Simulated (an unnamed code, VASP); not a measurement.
## Cross-check of Os (Osmium) between VASP and the unnamed code

Aim: how closely do two programs agree when they are given the same cell, functional and k mesh? Of the first pair: The structure shown is the end of the unnamed-code relaxation below.

Program: the unnamed code. Level of theory: plane waves, with VASP 6.6.1 beside it; PBEsol. Results are calculated unless marked as measured.

## Step 1: The structure

It takes space group P6_3/mmc (No. 194, hexagonal). Conventional cell: a = 2.718 Å, b = 2.718 Å, c = 4.298 Å, α = 90.00°, β = 90.00°, γ = 120.00°. Nearest to Os lie 12 Os at 2.66 to 2.72 Å.

## Step 2: unnamed code: relaxation, PBEsol

The unnamed code runs on its PAW soft_1 files.

This run makes the geometry at which the two programs are then compared.

Input file input.yaml:

```yaml
crystal:
  lattice:
    - [2.7147350764, 0.0, 0.0]
    - [-1.3573675382, 2.3510295407, 0.0]
    - [0.0, 0.0, 4.3094949084]
  atoms:
    - { symbol: Os, position: [0.3333333333, 0.6666666667, 0.25] }
    - { symbol: Os, position: [0.6666666667, 0.3333333333, 0.75] }
kpoints:
  mp_grid: { grid: [18, 18, 12] }
hamiltonian:
  xc: pbesol
  pseudopotentials: { kind: paw, paw: { folder: soft_1 }, xc_functional: pbe }
scf:
  occupations: { method: methfessel_paxton, width: 0.2 }
output:
  forces: true
  stress: true
  eigenvalues: true
relax:
  adjacent_minimum: "off"
  f_tol: 0.001
  max_steps: 60
  cell: { stress_tol: 0.01, fix: [volume] }
```

Started as:

```sh
$ dft run input.yaml --threads 4 --pin off --max-ram 10240MiB --backend cpu --events-out ev --progress --plain --runs-dir out
```

Numbers of over 12 decimals in the logs are rounded to 6 here.

Log:

```text
Engine: dft, x86_64-unknown-linux-gnu
Pseudopotentials: kind: paw
Pseudopotential: Os, paw, valence charge 16, recommended cutoff 420 eV (normal), soft_1/Os.paw
Functional definition: PBEsol
  exchange = pbesol_x
  correlation = pbesol_c
Crystal: 2 atoms, lattice volume = 27.505 Å³
Basis set: ecut = 420 eV, 537 PW (Γ), exchange–correlation on 40×40×60 points (8 copies of the dense FFT grid, shifted against one another)
Bands: 20, of which v1, the nominal top of the filled ones, is band 16 counted from 1 (15 counted from 0)
Symmetry: 24 space group operations
Space group: P63/mmc (ITA 194), of the structure as read, at distance tolerance 3.0e-5 Å
k-points: 259 of 3888
Non-local potential: Os, projectors of the file, l = 0: 3, l = 1: 2, l = 2: 2, l = 3: 1
PAW form: soft (Blöchl's): semilocal exchange-correlation on the pseudo side does not see the compensation charge
PAW frozen core: Os, regenerated for the run's functional, and the local potential with it (the file was generated under x = pbe(κ = 0.804, μ = 0.219515), c = pbe(β = 0.066725))
PAW one-centre angular grid: Os, 590 points (default); XC on 64 Gauss nodes
Initial density: superposition of atomic densities (chi_scale 0.1, normalization cell)
Initial wavefunctions: pseudopotential atomic-orbital guess
Functional: x = pbesol(κ = 0.804, μ = 0.123457), c = pbesol(β = 0.046)
SCF iter   1: F=—  HF=-22505.005451 eV  |F-HF|=—  |Δ(HF+E_count)|=         —  Δρ=6.36e-2  dr2=9.38e-1  ethr=3.10e-3  ⟨swp⟩=4.8  Hψ=20254  notcnv=0
preconditioner: auto → none  [metal: Δε(μ)=0.034 eV  Ē_g=7.250 eV  σ=0.200 eV  W_gap=0.14  n_scr=8 (ndim 8)  ℏωp=28.3 eV  f_vac=0.000  D(μ)=1.20/eV (n_scr^D=8)  sad-step TF]
SCF iter   2: F=—  HF=-22504.753570 eV  |F-HF|=—  |Δ(HF+E_count)|=   2.52e-1  S|Δr|=    0.00e0  Δρ=3.62e-2  dr2=2.91e-1  ethr=2.93e-3  ⟨swp⟩=2.0  Hψ=8157  notcnv=0  defer=36
SCF iter   3: F=—  HF=-22504.652229 eV  |F-HF|=—  |Δ(HF+E_count)|=   1.01e-1  S|Δr|=    0.00e0  Δρ=1.85e-3  dr2=3.98e-4  ethr=9.10e-4  ⟨swp⟩=2.0  Hψ=8142  notcnv=0  defer=36
SCF iter   4: F=—  HF=-22504.652171 eV  |F-HF|=—  |Δ(HF+E_count)|=   5.89e-5  S|Δr|=    0.00e0  Δρ=2.39e-4  dr2=1.04e-5  ethr=1.25e-6  ⟨swp⟩=2.2  Hψ=9235  notcnv=0  defer=36
SCF iter   5: F=—  HF=-22504.652181 eV  |F-HF|=—  |Δ(HF+E_count)|=   1.02e-5  S|Δr|=    0.00e0  Δρ=5.23e-5  dr2=2.88e-7  ethr=3.25e-8  ⟨swp⟩=2.1  Hψ=7516  notcnv=0  defer=36
SCF iter   6: F=-22504.652181 eV  HF=-22504.652181 eV  |F-HF|=9.87e-9  |Δ(HF+E_count)|=   1.05e-7  S|Δr|=    0.00e0  Δρ=1.07e-5  dr2=2.05e-8  ethr=3.13e-10  ⟨swp⟩=5.4  Hψ=19856  notcnv=0
SCF 1 converged in 6 iterations: F = -22504.652181 eV  dr2 = 2.05e-8
  greatest PAW one-centre occupation: 1.000 electrons in one spin orbital (limit 2), on the Os atom at site 1 (counted from 0), in its partial waves of l = 0
relax step   1: F+E_penalty+E_count = -22504.65218077 eV  Δ(F+E_penalty+E_count) = +0.000e0 eV  max|allowed force component| = 1.064e-16 eV/Å  Δτ_max = 0.0000 Å  P = +4.380 GPa  Ω = 27.505 Å³  fix = [volume]  reactions: volume +4.380 GPa  (6 SCF iters, dr2 threshold 1.00e-7 eV, accepted)
[...]
relax step   2: F+E_penalty+E_count = -22504.65163313 eV  Δ(F+E_penalty+E_count) = +5.476e-4 eV  max|allowed force component| = 1.018e-16 eV/Å  Δτ_max = 0.0000 Å  P = +4.576 GPa  Ω = 27.505 Å³  energy of the carried Pulay correction = +6.555e-6 eV  fix = [volume]  (4 SCF iters, dr2 threshold 2.00e-7 eV, rejected (line search))
[...]
relax step   3: F+E_penalty+E_count = -22504.65275063 eV  Δ(F+E_penalty+E_count) = -5.699e-4 eV  max|allowed force component| = 9.252e-17 eV/Å  Δτ_max = 0.0000 Å  P = +4.450 GPa  Ω = 27.505 Å³  energy of the carried Pulay correction = +2.741e-6 eV  fix = [volume]  reactions: volume +4.450 GPa  (6 SCF iters, accepted)
[...]
relax step   4: F+E_penalty+E_count = -22504.65275064 eV  Δ(F+E_penalty+E_count) = -1.186e-8 eV  max|allowed force component| = 2.776e-17 eV/Å  Δτ_max = 0.0000 Å  P = +4.450 GPa  Ω = 27.505 Å³  energy of the carried Pulay correction = +2.720e-6 eV  fix = [volume]  reactions: volume +4.450 GPa  (2 SCF iters, dr2 threshold 3.94e-10 eV, accepted)
[...]
relax step   5: F+E_penalty+E_count = -22504.65274089 eV  Δ(F+E_penalty+E_count) = +9.750e-6 eV  max|allowed force component| = 9.252e-18 eV/Å  Δτ_max = 0.0000 Å  P = +4.450 GPa  Ω = 27.505 Å³  fix = [volume]  reactions: volume +4.450 GPa  stress off target by 1.57e-4 GPa on what of the cell is left free  SCF on the basis re-selected at this cell (its energy is not comparable with the rows above)  (4 SCF iters)
basis re-selected at this cell: Δ(F+E_penalty+E_count) = +9.750e-6 eV, ΔP = +0.001 GPa vs the last step (what re-selecting the basis moved, of the pressure what is left beyond the Pulay correction that the steps carried, after the strain that the cell walked since its last selection, with what the two solves' SCF thresholds leave and, on support functions, any second-order correction that the steps lacked; it is no m [...]
SCF converged after 4 iterations
Stability not checked: this state was not tested for a lower state beside it, because cold or Methfessel-Paxton smearing, or corrected tetrahedra, fill the levels in a way that the test cannot read (fill_not_monotonic; see scf.lower_state_search)
Free energy (F): -22504.652741 eV
Harris-Foulkes:  -22504.652741 eV  (|F-HF|=7.28e-12)
Internal energy: -22504.652963 eV  (E = F + TS)
E sigma→0 (E₀):  -22504.652796 eV
Entropy (-TS):   0.000222 eV (0.111 meV/atom)
Fermi energy:    26.368750 eV
--- Per-component energies (eV) ---
  E_band       = -120.303266
  E_kinetic    = 986.291069
  E_local      = -1793.910233  (includes V_loc(G=0)·N_el)
  E_nonlocal   = 398.339784
  E_hartree    = 643.256195
  E_xc         = -466.227878
  E_vxc        = -493.333680  (∫ρ·V_xc dr)
  E_paw        = -17829.797684  (= ΣΔE_a)
  E_vpaw       = -504.203458  (= ΣTr[D̂ρ^β])
  E_aug_tail   = 0.000880  (compensation charges beyond the density's cutoff)
  E_ewald      = -4443.101091
  E_core_change = 0.495995  (= ΣΔE_core)
  E_smearing   = 0.000222  (= −TS)
  E_closure    = 0.000000  (closes the sum)
  Σ components = -22504.652741   (vs F -22504.652741, Δ=0.00e0)
--- Forces (eV/Å), atoms counted from 1 ---
  atom   1  Os    -0.00000000     0.00000000     0.00000000
  atom   2  Os     0.00000000    -0.00000000     0.00000000
  max |Σ_I F_I| component: 1.85e-17 eV/Å
--- Stress (GPa, compression-positive) ---
        4.450306       0.000000      -0.000000
        0.000000       4.450306       0.000000
       -0.000000       0.000000       4.450071
  P = ⅓ Tr σ = 4.4502 GPa (44.502 kbar)
--- Band table (eV; the first three rows and the last of 259) ---
  k-point 0: bands = [... 12 lower, 23.4787, 24.0914, 24.0914, 24.7751, 24.7751, 26.3651, 28.1129, 28.1129]
  k-point 1: bands = [... 12 lower, 23.4259, 24.0314, 24.0314, 24.9147, 24.9147, 26.0679, 28.1276, 28.1276]
  k-point 2: bands = [... 12 lower, 23.2781, 23.8695, 23.8695, 25.2712, 25.2712, 25.3256, 28.1471, 28.1471]
  k-point 258: bands = [... 12 lower, 22.8568, 22.8568, 24.9572, 24.9572, 28.0502, 28.0502, 34.8797, 34.8797]
--- Relaxed structure (4 steps of the walk, 3 accepted, 1 SCFs on fresh bases) ---
  F+E_penalty+E_count = -22504.65274089 eV   max|allowed force component| = 9.252e-18 eV/Å   (the final SCF, on the basis selected at the relaxed cell)
  cell:  # Å, volume = 27.5050 Å³
    - [2.718323, 0.0, 0.0]
    - [-1.359162, 2.354137, 0.0]
    - [0.0, 0.0, 4.298126]
  atoms:
    - { symbol: Os, position: [0.333333, 0.666667, 0.250000] }
    - { symbol: Os, position: [0.666667, 0.333333, 0.750000] }
```

Elapsed: 3.1 s, on 4 threads of AMD EPYC 9B45 (Zen 5), shared host; peak memory 0.49 GiB.

## Step 3: VASP: single point, PBEsol

The same cell, functional, mesh and smearing now go to VASP, with its own data sets.

Lines of VASP's logs that name or quote its potential files are left out.

Input file INCAR:

```
SYSTEM = Os
PREC = Accurate
ENCUT = 600
EDIFF = 1E-06
NELM = 120
ISMEAR = 1
SIGMA = 0.2
LREAL = .FALSE.
ALGO = Normal
GGA = PS
NBANDS = 14
LASPH = .TRUE.
LORBIT = 11
LWAVE = .FALSE.
LCHARG = .FALSE.
ISIF = 2
GGA_COMPAT = .FALSE.
KPAR = 2
```

Input file POSCAR:

```
Os
1.0
    2.7183230468      0.0000000000      0.0000000000
   -1.3591615234      2.3541368142      0.0000000000
    0.0000000000      0.0000000000      4.2981260347
Os
2
Direct
    0.3333333334      0.6666666668      0.2500000000
    0.6666666668      0.3333333334      0.7500000000
```

Input file KPOINTS:

```
Automatic mesh
0
Gamma
18 18 12
0 0 0
```

Potentials, in the order of the species: Os (PBE family, release 64).

Started as:

```sh
$ mpirun -np 2 vasp_std
```

Log:

```text
[banner, memory and clock lines left out]
running    2 mpi-ranks, on    1 nodes
 distrk:  each k-point on    1 cores,    2 groups
 distr:  one band on    1 cores,    1 groups

 POSCAR found type information on POSCAR Os
 POSCAR found :  1 types and       2 ions
|                                                                             |
|               ----> ADVICE to this user running VASP <----                  |
|                                                                             |
|     You enforced a specific xc type in the INCAR file but a different       |
|     [... a line on the potential file left out ...]
|     I HOPE YOU KNOW WHAT YOU ARE DOING!                                     |
|                                                                             |

 LDA part: xc-table for (Slater+PW92), standard interpolation
 POSCAR, INCAR and KPOINTS ok, starting setup
 FFT: planning ... GRIDC
 FFT: planning ... GRID_SOFT
 FFT: planning ... GRID
 WAVECAR not read
 entering main loop
       N       E                     dE             d eps       ncg     rms          rms(c)
DAV:   1     0.118024562352E+03    0.11802E+03   -0.82556E+03  7252   0.124E+03
DAV:   2    -0.195667471394E+02   -0.13759E+03   -0.12128E+03  7390   0.370E+02
DAV:   3    -0.259344675266E+02   -0.63677E+01   -0.60584E+01  9634   0.698E+01
DAV:   4    -0.260052920677E+02   -0.70825E-01   -0.70325E-01  7812   0.761E+00
DAV:   5    -0.260057092246E+02   -0.41716E-03   -0.41712E-03  9526   0.527E-01    0.250E+01
DAV:   6    -0.248371908400E+02    0.11685E+01   -0.10550E+00  9040   0.903E+00    0.114E+01
DAV:   7    -0.244904218057E+02    0.34677E+00   -0.72326E-01  9200   0.737E+00    0.560E-01
DAV:   8    -0.244840511237E+02    0.63707E-02   -0.70019E-03  7366   0.670E-01    0.358E-01
DAV:   9    -0.244810960062E+02    0.29551E-02   -0.17950E-03  8554   0.468E-01    0.533E-02
DAV:  10    -0.244811174453E+02   -0.21439E-04   -0.67353E-05  9238   0.764E-02    0.980E-03
DAV:  11    -0.244810950850E+02    0.22360E-04   -0.51089E-06  8152   0.250E-02    0.133E-03
DAV:  12    -0.244810944393E+02    0.64568E-06   -0.11661E-07  4448   0.361E-03
   1 F= -.24481094E+02 E0= -.24481183E+02  d E =0.265777E-03
```

From OUTCAR (step 3):

```text
ion  position               nearest neighbor table
   1  0.333  0.667  0.250-   2 2.66   2 2.66   2 2.66   2 2.66   2 2.66   2 2.66
   2  0.667  0.333  0.750-   1 2.66   1 2.66   1 2.66   1 2.66   1 2.66   1 2.66

  LATTYP: Found a hexagonal cell.
 ALAT       =     2.7183230468
 C/A-ratio  =     1.5811682279

 Subroutine GETGRP returns: Found 24 space group operations
 (whereof 12 operations were pure point group operations)

The static configuration has the point symmetry D_3d.
 The point group associated with its full space group is D_6h.

 Found    259 irreducible k-points:

   k-points           NKPTS =    259   k-points in BZ     NKDIM =    259   number of bands    NBANDS=     14

   dimension x,y,z NGX =    24 NGY =   24 NGZ =   36
   dimension x,y,z NGXF=    48 NGYF=   48 NGZF=   72

   ENCUT  =  600.0 eV  44.10 Ry    6.64 a.u.   5.43  5.43  8.58*2*pi/ulx,y,z

   NELECT =      16.0000    total number of electrons

 k-points in reciprocal lattice and weights: Automatic mesh
   0.00000000  0.00000000  0.00000000       0.000
   0.05555556  0.00000000  0.00000000       0.002
   0.11111111  0.00000000  0.00000000       0.002
   0.16666667  0.00000000  0.00000000       0.002
   0.22222222  0.00000000  0.00000000       0.002
   0.27777778 -0.00000000  0.00000000       0.002
   0.33333333  0.00000000  0.00000000       0.002
   0.38888889  0.00000000  0.00000000       0.002
   0.44444444  0.00000000  0.00000000       0.002
[...]
0.33333333  0.27777778  0.50000000       0.003
   0.33333333  0.33333333  0.50000000       0.001

 average (electrostatic) potential at core
       1 -42.8431       2 -42.8431

 E-fermi :   9.5686

 k-point     1 :       0.0000    0.0000    0.0000
  band No.  band energies     occupation
    ...
      6       7.2882      2.00000
      7       7.2882      2.00000
      8       7.9720      2.00000
      9       7.9720      2.00000
     10       9.5567      1.10041
     11      11.3061     -0.00000
     12      11.3061     -0.00000
     13      18.8054      0.00000
     14      23.6003      0.00000

 k-point     2 :       0.0556    0.0000    0.0000
  band No.  band energies     occupation
    ...
      6       7.2092      2.00000
      7       7.3944      2.00000
      8       7.8150      2.00000
      9       7.8783      2.00000
     10       8.9505      2.00011
     11      11.3722     -0.00000
     12      12.1005     -0.00000
     13      18.7979      0.00000
     14      23.8706      0.00000

 k-point     3 :       0.1111    0.0000    0.0000
  band No.  band energies     occupation
    ...
      6       7.1835      2.00000
      7       7.3411      2.00000
      8       7.6303      2.00000
      9       7.7079      2.00000
     10       8.3080      2.00000
     11      11.5396     -0.00000
     12      13.4762     -0.00000
     13      18.7535      0.00000
     14      24.6096      0.00000

  Total        0.8914534      0.8914534      0.8761756      0.0000000      0.0000000      0.0000000
  in kB       51.9274896     51.9274896     51.0375520      0.0000000      0.0000000      0.0000000
  external PRESSURE =      51.6308437 kB  Pullay stress =       0.0000000 kB

  energy-cutoff  :      600.00
  volume of cell :       27.51
      direct lattice vectors                 reciprocal lattice vectors
     2.718323047  0.000000000  0.000000000     0.367873863  0.212392074  0.000000000
    -1.359161523  2.354136814  0.000000000     0.000000000  0.424784148  0.000000000
     0.000000000  0.000000000  4.298126035     0.000000000  0.000000000  0.232659534

 POSITION                                       TOTAL-FORCE (eV/Angst)
 -----------------------------------------------------------------------------------
      0.00000      1.56942      1.07453        -0.000000     -0.000000      0.000000
      1.35916      0.78471      3.22359         0.000000      0.000000      0.000000
 -----------------------------------------------------------------------------------
    total drift:                               -0.000000     -0.000000      0.000000

  FREE ENERGIE OF THE ION-ELECTRON SYSTEM (eV)
  ---------------------------------------------------
  free  energy   TOTEN  =       -24.4810944393 eV

  energy  without entropy=      -24.4813602167  energy(sigma->0) =      -24.48118303

 total charge
# of ion       s       p       d       tot
------------------------------------------
    1        0.672   0.814   6.056   7.542
    2        0.672   0.814   6.056   7.542
--------------------------------------------------
tot          1.343   1.628  12.112  15.083

[... 3 further parts left out ...]
```

The run ends at a pressure of 5.16 GPa.

## Step 4: Differences

Known differences besides the potentials themselves: the data sets hold 32 valence electrons in the unnamed code (on its PAW soft_1 files) and 16 in VASP; the cutoff is 420 eV in the unnamed code and 600 eV in VASP; the unnamed code makes its cores anew for this functional, VASP keeps those of its PBE data sets; the unnamed code's pressure holds a Pulay correction, VASP's none. Total energies have different zeros and are not compared.

Both answers:

| quantity | unnamed code | VASP | difference |
| --- | --- | --- | --- |
| pressure (GPa) | 4.45 | 5.16 | -0.71 |

[end of part 1 of 2]

[Lines on the potential files, build, host, timing and source positions are cut from VASP's logs without a mark.]

[Logs are printed without paths, hosts, clocks, repeated set-up lines and the standing remarks that a program may print on its own settings, such as how far it seeks lower states.]

[Hosts, paths, dates, database ids (printed as entryN), source tags and the programs' standing remarks are cut or masked in the printed files.]

[VASP runs that did not converge can be left out without a line of their own.]
